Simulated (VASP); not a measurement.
# EuBi3 (R-3m) in VASP: single point with LDA+U

Aim: the single point of EuBi3 with LDA+U.

Program: VASP 6.6.1. These are calculated values, not measurements. Logs are shortened: lines on timing, memory, paths and dates and some standing lists are left out, and cuts for length are marked.

## (1) The cell of the first run

The structure is trigonal, space group R-3m (No. 166). The conventional cell has a = 7.078 Å, b = 7.078 Å, c = 8.640 Å, α = 90.00°, β = 90.00°, γ = 120.00°. Bi (site symmetry 2/m) has 8 Bi at 3.53 to 3.54 Å and 4 Eu at 3.53 to 3.54 Å within 4.6 Å. Within 4.6 Å of Eu (site symmetry -3m) lie 12 Bi at 3.53 to 3.54 Å.

## (2) Single point, LDA+U, collinear spin, ferromagnetic start

File INCAR:

```
SYSTEM = EuBi3
PREC = Accurate
ENCUT = 600
EDIFF = 1E-6
ISMEAR = 0
SIGMA = 0.05
LREAL = .False.
LASPH = .True.
NELM = 200
ALGO = Normal
ISIF = 2
LWAVE = .False.
LCHARG = .False.
ISPIN = 2
MAGMOM = 0 0 0 6
LORBIT = 11
LMAXMIX = 6
LDAU = .True.
LDAUTYPE = 2
LDAUL = -1 3
LDAUU = 0 7
LDAUJ = 0 0
LDAUPRINT = 1
GGA = CA
NBANDS = 43
GGA_COMPAT = .False.
```

File KPOINTS:

```
Automatic mesh
0
Gamma
  3 3 3
  0 0 0
```

File POSCAR:

```
EuBi3
1.0
    3.5388635355      2.0431638148      2.8800263126
   -3.5388635355      2.0431638148      2.8800263126
    0.0000000000     -4.0863276298      2.8800263126
Bi Eu
3 1
Direct
    0.0000000000      0.5000000000      0.5000000000
    0.5000000000      0.5000000000      0.0000000000
    0.5000000000      0.0000000000      0.5000000000
    0.0000000000      0.0000000000      0.0000000000
```

Potentials or basis: VASP PAW PBE potentials, release 64 (Bi_d, Eu).

Started as:

```bash
$ cat potpaw_PBE.64/Bi_d/POTCAR potpaw_PBE.64/Eu/POTCAR > POTCAR
$ mpirun -np 1 vasp_std > vasp.out
```

OUTCAR:

```text
SYSTEM = EuBi3
   PREC = Accurate
   ENCUT = 600
   EDIFF = 1E-6
   ISMEAR = 0
   LREAL = .False.
   LASPH = .True.
   NELM = 200
   ISIF = 2
   ISPIN = 2
   LORBIT = 11
   GGA = CA

 ion  position               nearest neighbor table
   1  0.000  0.500  0.500-   3 3.53   3 3.53   4 3.53   4 3.53   2 3.53   2 3.53   3 3.54   3 3.54
                             2 3.54   2 3.54   4 3.54   4 3.54
   2  0.500  0.500  0.000-   4 3.53   4 3.53   1 3.53   3 3.53   1 3.53   3 3.53   4 3.54   4 3.54
                             1 3.54   3 3.54   1 3.54   3 3.54
   3  0.500  0.000  0.500-   1 3.53   1 3.53   4 3.53   2 3.53   4 3.53   2 3.53   1 3.54   1 3.54
                             2 3.54   4 3.54   2 3.54   4 3.54
   4  0.000  0.000  0.000-   2 3.53   2 3.53   3 3.53   1 3.53   3 3.53   1 3.53   2 3.54   2 3.54
                             1 3.54   3 3.54   1 3.54   3 3.54

  LATTYP: Found a trigonal (rhomboedric) cell.
 ALAT       =     4.9992624514
 COS(alpha) =    -0.0021800506

  Lattice vectors:

 A1 = (   3.5388635355,   2.0431638148,   2.8800263126)
 A2 = (  -3.5388635355,   2.0431638148,   2.8800263126)
 A3 = (   0.0000000000,  -4.0863276298,   2.8800263126)

Analysis of symmetry for initial positions (statically):
=====================================================================
 Subroutine PRICEL returns:
 Original cell was already a primitive cell.

 Routine SETGRP: Setting up the symmetry group for a
 trigonal (rhombohedral) supercell.

 Subroutine GETGRP returns: Found 12 space group operations
 (whereof 12 operations were pure point group operations)
 out of a pool of 12 trial point group operations.

The static configuration has the point symmetry D_3d.

Analysis of symmetry for dynamics (positions and initial velocities):
=====================================================================
 Subroutine PRICEL returns:
 Original cell was already a primitive cell.

 Routine SETGRP: Setting up the symmetry group for a
 trigonal (rhombohedral) supercell.

 Subroutine GETGRP returns: Found 12 space group operations
 (whereof 12 operations were pure point group operations)
 out of a pool of 12 trial point group operations.

The dynamic configuration has the point symmetry D_3d.

Analysis of structural, dynamic, and magnetic symmetry:
=====================================================================
 Subroutine PRICEL returns:
 Original cell was already a primitive cell.

 Routine SETGRP: Setting up the symmetry group for a
 trigonal (rhombohedral) supercell.

 Subroutine GETGRP returns: Found 12 space group operations
 (whereof 12 operations were pure point group operations)
 out of a pool of 12 trial point group operations.

The overall configuration has the point symmetry D_3d.

 Subroutine INISYM returns: Found 12 space group operations
 (whereof 12 operations are pure point group operations),
 and found     1 'primitive' translations

----------------------------------------------------------------------------------------

                                     Primitive cell

  volume of cell :     124.9438

  direct lattice vectors                    reciprocal lattice vectors
     3.538863535  2.043163815  2.880026313     0.141288296  0.081572836  0.115739683
    -3.538863535  2.043163815  2.880026313    -0.141288296  0.081572836  0.115739683
     0.000000000 -4.086327630  2.880026313     0.000000000 -0.163145672  0.115739683

  length of vectors
     4.999262451  4.999262451  4.999262452     0.200030459  0.200030459  0.200030459

  position of ions in fractional coordinates (direct lattice)
     0.000000000  0.500000000  0.500000000
     0.500000000  0.500000000  1.000000000
     0.500000000  0.000000000  0.500000000
     0.000000000  0.000000000  0.000000000

  ion indices of the primitive-cell ions
   primitive index   ion index
                 1           1
                 2           2
[... 76 lines left out ...]
  volume/ion in A,a.u.               =      31.24       210.79
  Fermi-wavevector in a.u.,A,eV,Ry     =   1.296086  2.449247 22.855597  1.679839
  Thomas-Fermi vector in A             =   2.427565
   LORBIT       =     11    0 simple, 1 ext, 2 COOP (PROOUT), +10 PAW based schemes
 LDA+U is selected, type is set to LDAUTYPE =  2
   angular momentum for each species LDAUL =    -1    3
   U (eV)           for each species LDAUU =   0.0  7.0
   J (eV)           for each species LDAUJ =   0.0  0.0
   GGA     = CA    functional components
   LHFCALC =     F    Hartree Fock is set to
   AEXX    =    0.0000 exact exchange contribution
   IVDW    =     0    specifies the selected vdW correction
   LEPSILON=     F    determine dielectric tensor
   LRPA    =     F    only Hartree local field effects (RPA)
 spin polarized calculation
 Gauss-broadening in eV      SIGMA  =   0.05
  energy-cutoff  :      600.00
  volume of cell :      124.94
 maximum number of plane-waves:      4185
   NGX = 19   NGY = 19   NGZ = 19

atom =   4  type =  2  l = 3

 onsite density matrix

spin component  1

  0.9759 -0.0000  0.0000 -0.0019 -0.0000 -0.0000  0.0000
 -0.0000  0.9770  0.0000  0.0000  0.0014 -0.0000  0.0000
  0.0000  0.0000  0.9746 -0.0000  0.0000  0.0014  0.0000
 -0.0019  0.0000 -0.0000  0.9754 -0.0000  0.0000 -0.0000
 -0.0000  0.0014  0.0000 -0.0000  0.9746  0.0000  0.0000
 -0.0000 -0.0000  0.0014  0.0000  0.0000  0.9770  0.0000
  0.0000  0.0000  0.0000 -0.0000  0.0000  0.0000  0.9740

spin component  2

  0.0004  0.0000  0.0000 -0.0001 -0.0000 -0.0000  0.0000
  0.0000  0.0006  0.0000 -0.0000 -0.0003  0.0000  0.0000
  0.0000  0.0000  0.0012  0.0000 -0.0000 -0.0003 -0.0000
 -0.0001 -0.0000  0.0000  0.0004  0.0000  0.0000  0.0000
 -0.0000 -0.0003 -0.0000  0.0000  0.0012 -0.0000  0.0000
 -0.0000  0.0000 -0.0003  0.0000 -0.0000  0.0006 -0.0000
  0.0000  0.0000 -0.0000  0.0000  0.0000 -0.0000  0.0014

 occupancies and eigenvectors

  o =  0.0003  v =  0.0000  0.0000  0.0000  0.0000  0.0000  0.0000  0.0000  0.6623  0.0000 -0.0000  0.7493 -0.0000  0.0000 -0.0000      0.0000  0.0000  0.0000  0.0000  0.0000  0.0000  0.0000  0.0000  0.0000  0.0000  0.0000  0.0000  0.0000  0.0000
  o =  0.0005  v =  0.0000  0.0000  0.0000  0.0000  0.0000  0.0000  0.0000  0.7493 -0.0000  0.0000 -0.6623 -0.0000  0.0000  0.0000      0.0000  0.0000  0.0000  0.0000  0.0000  0.0000  0.0000  0.0000  0.0000  0.0000  0.0000  0.0000  0.0000  0.0000
  o =  0.0005  v =  0.0000  0.0000  0.0000  0.0000  0.0000  0.0000  0.0000  0.0000  0.9118  0.0000 -0.0000  0.4106  0.0000 -0.0000      0.0000  0.0000  0.0000  0.0000  0.0000  0.0000  0.0000  0.0000  0.0000  0.0000  0.0000  0.0000  0.0000  0.0000
  o =  0.0005  v =  0.0000  0.0000  0.0000  0.0000  0.0000  0.0000  0.0000 -0.0000 -0.0000  0.4106  0.0000 -0.0000  0.9118  0.0000      0.0000  0.0000  0.0000  0.0000  0.0000  0.0000  0.0000  0.0000  0.0000  0.0000  0.0000  0.0000  0.0000  0.0000
  o =  0.0014  v =  0.0000  0.0000  0.0000  0.0000  0.0000  0.0000  0.0000 -0.0000  0.0000 -0.0000 -0.0000 -0.0000  0.0000 -1.0000      0.0000  0.0000  0.0000  0.0000  0.0000  0.0000  0.0000  0.0000  0.0000  0.0000  0.0000  0.0000  0.0000  0.0000
  o =  0.0014  v =  0.0000  0.0000  0.0000  0.0000  0.0000  0.0000  0.0000  0.0000 -0.0000  0.9118  0.0000  0.0000 -0.4106 -0.0000      0.0000  0.0000  0.0000  0.0000  0.0000  0.0000  0.0000  0.0000  0.0000  0.0000  0.0000  0.0000  0.0000  0.0000
  o =  0.0014  v =  0.0000  0.0000  0.0000  0.0000  0.0000  0.0000  0.0000 -0.0000 -0.4106 -0.0000  0.0000  0.9118  0.0000 -0.0000      0.0000  0.0000  0.0000  0.0000  0.0000  0.0000  0.0000  0.0000  0.0000  0.0000  0.0000  0.0000  0.0000  0.0000
  o =  0.9737  v =  0.6581 -0.0000  0.0000  0.7530  0.0000  0.0000  0.0000  0.0000  0.0000  0.0000  0.0000  0.0000  0.0000  0.0000      0.0000  0.0000  0.0000  0.0000  0.0000  0.0000  0.0000  0.0000  0.0000  0.0000  0.0000  0.0000  0.0000  0.0000
  o =  0.9740  v =  0.0000 -0.0000 -0.9114 -0.0000  0.0000  0.4116  0.0000  0.0000  0.0000  0.0000  0.0000  0.0000  0.0000  0.0000      0.0000  0.0000  0.0000  0.0000  0.0000  0.0000  0.0000  0.0000  0.0000  0.0000  0.0000  0.0000  0.0000  0.0000
  o =  0.9740  v =  0.0000  0.4116 -0.0000  0.0000 -0.9114  0.0000 -0.0000  0.0000  0.0000  0.0000  0.0000  0.0000  0.0000  0.0000      0.0000  0.0000  0.0000  0.0000  0.0000  0.0000  0.0000  0.0000  0.0000  0.0000  0.0000  0.0000  0.0000  0.0000
  o =  0.9740  v =  0.0000  0.0000  0.0000  0.0000 -0.0000 -0.0000  1.0000  0.0000  0.0000  0.0000  0.0000  0.0000  0.0000  0.0000      0.0000  0.0000  0.0000  0.0000  0.0000  0.0000  0.0000  0.0000  0.0000  0.0000  0.0000  0.0000  0.0000  0.0000
  o =  0.9776  v =  0.0000  0.9114  0.0000 -0.0000  0.4116  0.0000  0.0000  0.0000  0.0000  0.0000  0.0000  0.0000  0.0000  0.0000      0.0000  0.0000  0.0000  0.0000  0.0000  0.0000  0.0000  0.0000  0.0000  0.0000  0.0000  0.0000  0.0000  0.0000
  o =  0.9776  v = -0.0000  0.0000 -0.4116  0.0000  0.0000 -0.9114  0.0000  0.0000  0.0000  0.0000  0.0000  0.0000  0.0000  0.0000      0.0000  0.0000  0.0000  0.0000  0.0000  0.0000  0.0000  0.0000  0.0000  0.0000  0.0000  0.0000  0.0000  0.0000
  o =  0.9776  v = -0.7530  0.0000  0.0000  0.6581  0.0000  0.0000  0.0000  0.0000  0.0000  0.0000  0.0000  0.0000  0.0000  0.0000      0.0000  0.0000  0.0000  0.0000  0.0000  0.0000  0.0000  0.0000  0.0000  0.0000  0.0000  0.0000  0.0000  0.0000

 number of electron      62.0000007 magnetization       7.1010861

 Free energy of the ion-electron system (eV)
  ---------------------------------------------------
  ext. energy  EPLUGINS =         0.00000000
  ---------------------------------------------------
  free energy    TOTEN  =       -26.21483489 eV

  energy without entropy =      -26.20903565  energy(sigma->0) =      -26.21193527

 E-fermi :   6.6949     XC(G=0): -10.4537

 val. band max:        6.6797910789   @ k =   0.3333   0.0000  -0.0000
 cond. band min:       6.7413393299   @ k =  -0.3333   0.3333   0.0000
 fundamental gap:      0.0615482510
 Fermi energy:         6.6949415704

 spin component 1

 k-point     1 :       0.0000    0.0000    0.0000
  band No.  band energies     occupation
      1     -33.7756      1.00000
      2     -16.3258      1.00000
      3     -16.3241      1.00000
      4     -16.3241      1.00000
      5     -16.3229      1.00000
      6     -16.2030      1.00000
[... 265 lines left out ...]
     42      10.3266      0.00000
     43      11.9537      0.00000
 Fermi energy:         6.6949415704

 spin component 2

 k-point     1 :       0.0000    0.0000    0.0000
  band No.  band energies     occupation
      1     -30.9204      1.00000
      2     -16.3224      1.00000
      3     -16.3224      1.00000
      4     -16.3221      1.00000
      5     -16.3208      1.00000
      6     -16.1998      1.00000
[... 265 lines left out ...]
     42      14.7092      0.00000
     43      15.3995      0.00000

------------------------ aborting loop because EDIFF is reached ----------------------------------------

  FORCE on cell =-STRESS in cart. coord.  units (eV):
  Direction    XX          YY          ZZ          XY          YZ          ZX
  --------------------------------------------------------------------------------------
  -------------------------------------------------------------------------------------
  Total       -1.4951810     -1.4951810     -1.4411012      0.0000000      0.0000000      0.0000000
  in kB      -19.1729815    -19.1729815    -18.4795056      0.0000000      0.0000000      0.0000000
  external PRESSURE =     -18.9418229 kB  Pullay stress =       0.0000000 kB

 VOLUME and BASIS-vectors are now :
 -----------------------------------------------------------------------------
  energy-cutoff  :      600.00
  volume of cell :      124.94
      direct lattice vectors                 reciprocal lattice vectors
     3.538863535  2.043163815  2.880026313     0.141288296  0.081572836  0.115739683
    -3.538863535  2.043163815  2.880026313    -0.141288296  0.081572836  0.115739683
     0.000000000 -4.086327630  2.880026313     0.000000000 -0.163145672  0.115739683

 POSITION                                       TOTAL-FORCE (eV/Angst)
 -----------------------------------------------------------------------------------
     -1.76943     -1.02158      2.88003        -0.000000      0.000000      0.000000
      0.00000      2.04316      2.88003         0.000000     -0.000000     -0.000000
      1.76943     -1.02158      2.88003        -0.000000     -0.000000     -0.000000
      0.00000      0.00000      0.00000         0.000000      0.000000      0.000000
 -----------------------------------------------------------------------------------
    total drift:                               -0.000000      0.000000     -0.000000

  FREE ENERGIE OF THE ION-ELECTRON SYSTEM (eV)
  ---------------------------------------------------
  free  energy   TOTEN  =       -26.2148348924 eV

  energy  without entropy=      -26.2090356501  energy(sigma->0) =      -26.21193527

 total charge

# of ion       s       p       d       f       tot
--------------------------------------------------
    1        1.535   1.363   9.912   0.000  12.810
    2        1.535   1.363   9.912   0.000  12.810
    3        1.535   1.363   9.912   0.000  12.810
    4        2.031   5.705   0.269   6.827  14.832
--------------------------------------------------
tot          6.634   9.793  30.007   6.827  53.261

 magnetization (x)

# of ion       s       p       d       f       tot
--------------------------------------------------
    1        0.001   0.001   0.001   0.000   0.003
    2        0.001   0.001   0.001   0.000   0.003
    3        0.001   0.001   0.001   0.000   0.003
    4       -0.006  -0.090   0.044   6.815   6.763
--------------------------------------------------
tot         -0.002  -0.088   0.048   6.815   6.773
```

Wall time 2.5 min (1 thread of Intel Xeon (Emerald Rapids), shared host); peak memory 0.25 GiB.

What came out:

| Quantity | Value |
| --- | --- |
| Free energy | -26.2148 eV |
| Pressure | -1.9 GPa |
| Net moment | 7.10 μB per cell |
| Site moments | Bi +0.00; Eu +6.76 μB |
| Valence electrons inside the program's atomic spheres | Bi 12.81; Eu 14.83 |

Eigenvalues of the final occupation matrices:
```
    site  spin  trace                         eigenvalues
site 4 f     1   6.83  0.97 0.97 0.97 0.97 0.98 0.98 0.98
site 4 f     2   0.01  0.00 0.00 0.00 0.00 0.00 0.00 0.00
```

Caveat: the k points lie up to 0.42 Å⁻¹ apart; the PAW data sets were made with another functional, which shifts forces and pressure a little; spin-orbit coupling is left out, which moves the levels of the heavy elements.
